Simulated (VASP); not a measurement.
## TiClO: pressure against volume, fitted and tested on a withheld row

The database entry behind the starting cell differs from later determinations by our own check (old inner coordinates), so it need not match the best structure at ambient conditions.

System: TiClO, 2 Ti, 2 Cl and 2 O in the cell, space group Pmmn. From the study “TiClO: structure and properties in VASP”.

Method: rev-vdW-DF2, no spin polarisation; plane waves and PAW (Ti_sv, Cl, O) (VASP 6.6.1). Settings shared by all rows: PAW datasets (Ti_sv, Cl, O), PAW release PBE 64, 7×6×3 k-mesh, ENCUT 520 eV, ISMEAR 0, SIGMA 0.05 eV. The k-sampling is coarse for a metal, so the Fermi level, pressures and the shape of the cell carry errors. Magnetism was not tested. Modes at Γ alone can't show that the crystal is stable at other wave vectors. No search among competing phases was made, and a listed structure need not be the one stable at ambient conditions. All values are for a static lattice at zero temperature.

Each row is one run; the cell is scaled evenly and the fractional positions agree within 0.0002.

Results; the value marked ? is withheld:

```csv
volume (Å³/atom),pressure (GPa)
15.244,8.62
15.569,5.43
15.893,?
16.217,0.00
16.542,-2.31
16.866,-4.38
17.19,-6.24
```

Q: What pressure should the row at volume = 15.893 Å³/atom hold? Fit a suitable law to the other rows.

**Law.** The bulk modulus is B = −dP/d ln V, and it changes with volume, so the pressure is fitted as a parabola in u = ln(V/16.217). In symbols, P = c0 + c1 u + c2 u², with pressure in GPa.

**Fit.** Least squares on 6 rows gives c0 = 0.0060038, c1 = -122.54 and c2 = 266.64.

```csv
volume (Å³/atom),u,computed,fit,computed − fit
15.244,-0.061874,8.62,8.609,0.011
15.569,-0.040778,5.43,5.446,-0.016
16.217,0,0.00,0.006,-0.006
16.542,0.019843,-2.31,-2.321,0.011
16.866,0.03924,-4.38,-4.392,0.012
17.19,0.058268,-6.24,-6.229,-0.011
```

At V = 16.217, where u = 0, the slope gives B = −dP/d ln V = 123 GPa. The fit crosses zero pressure at u = 4.9e-5, V = 16.22 Å³/atom.

Shape and fractional positions are held, so this modulus can lie above that of a cell free to relax.

**Prediction.** At volume = 15.893 Å³/atom, u = -0.020181, so the law predicts 2.588 GPa. The computed value is 2.57 GPa, 0.018 below the prediction (0.7 % of it). The row lies between fitted rows, so this is an interpolation. The miss is 1.5 times the rms residual of the fit, 0.012.

Measured cost of this study's runs, whether or not they are used above (VASP, SCF, rev-vdW-DF2, TiClO, 6 atoms, k-mesh 7×6×3, cutoff 520 eV): 7 runs, 2 to 2.2 min each, on 4 MPI ranks of Intel Xeon Platinum 8488C (Sapphire Rapids), shared host.

[Lines on the potential files, build, host, timing and source positions are cut from VASP's logs without a mark.]

[Logs are printed without paths, hosts, clocks, repeated set-up lines and the standing remarks that a program may print on its own settings, such as how far it seeks lower states.]

[Hosts, paths, dates, database ids (printed as entryN), source tags and the programs' standing remarks are cut or masked in the printed files.]

[A measured line is paired with the nearest computed mode of its activity, which favours agreement.]

[In band tables of VASP the shares of atoms and orbitals are scaled to a sum of 1 inside the atoms' spheres.]
